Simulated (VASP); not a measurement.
Crystal: V2Sn.

```
V Sn
1.0
     3.35041    0.00000    0.00000
    -1.67520    2.90154    0.00000
     0.00000    0.00000    5.32720
V Sn
2 1
Direct
  0.66667 0.33333 0.75041
  0.33333 0.66667 0.24959
  0.00000 0.00000 0.00000
```

The cell comes from a database or a generator and needn't be the stable form of this composition.

The cell isn't the ideal one: C -> Sn, Nb -> V on all its sites, in the parent's cell.

| Property | Result |
| --- | --- |
| Program | VASP 6.6.1 |
| Task | relaxation of cell and atoms |
| Functional | PBE |
| Potentials or basis | VASP PAW PBE potentials, release 64 (V_sv, Sn_d) |
| Cutoff | 600 eV |
| k mesh | 9 × 9 × 4 |
| Occupations | gaussian, width 0.1 eV |
| Spin | no spin polarisation |

At the start: pressure 38.9 GPa; volume 17.26 Å³/atom.

How do energy, volume and symmetry change on relaxing?

Over 22 steps the energy falls by 1701.6 meV/atom and the volume is 17.24 Å³/atom (-0.1 %); space group P-3m1 (No. 164, to 0.05 Å).

The path:
```csv
step,energy change (eV),largest force (eV/Å),pressure (GPa),volume (Å³)
1,0.0000,6.6972,38.88,51.79
2,-0.4481,0.5289,-18.56,89.89
3,-2.2859,1.9939,-8.85,67.38
4,-2.3026,2.1731,-7.30,66.16
5,-2.3042,2.3087,-6.10,65.31
6,-3.0371,2.6166,-5.36,60.84
7,-3.6874,1.7042,14.54,48.62
8,-3.8567,1.9746,-0.02,54.59
9,-4.0095,0.6002,5.54,51.55
10,-4.1251,2.5329,2.38,52.68
11,-4.1843,1.3568,2.68,52.30
12,-4.7379,0.8682,-4.50,54.66
13,-4.7021,0.8482,-9.45,57.47
14,-4.9505,0.3790,-7.78,56.01
15,-4.9611,0.2333,-8.26,56.23
16,-4.8187,0.2505,6.53,49.59
17,-5.0605,0.0083,-3.87,53.57
18,-5.0840,0.6761,2.37,50.94
19,-5.0957,0.4274,-0.07,51.88
20,-5.1045,0.0650,0.35,51.47
21,-5.1046,0.0161,0.43,51.41
22,-5.1048,0.0253,-0.33,51.71
```

Final structure:
```xyz
3
Lattice="3.0708 0.0000 0.0000 -1.5354 2.6594 0.0000 0.0000 0.0000 6.3321" Properties=species:S:1:pos:R:3 pbc="T T T"
V     1.5354    0.8865    4.0237
V     0.0000    1.7729    2.3084
Sn    0.0000    0.0000    0.0000
```

Run time: the PBE cell relaxation behind this (3 atoms in its input) took 13 min of wall time on one MPI rank of Intel Xeon Platinum 8488C (Sapphire Rapids). The command was `mpirun -np 1 vasp_std > vasp.out`. The host was shared with other jobs.
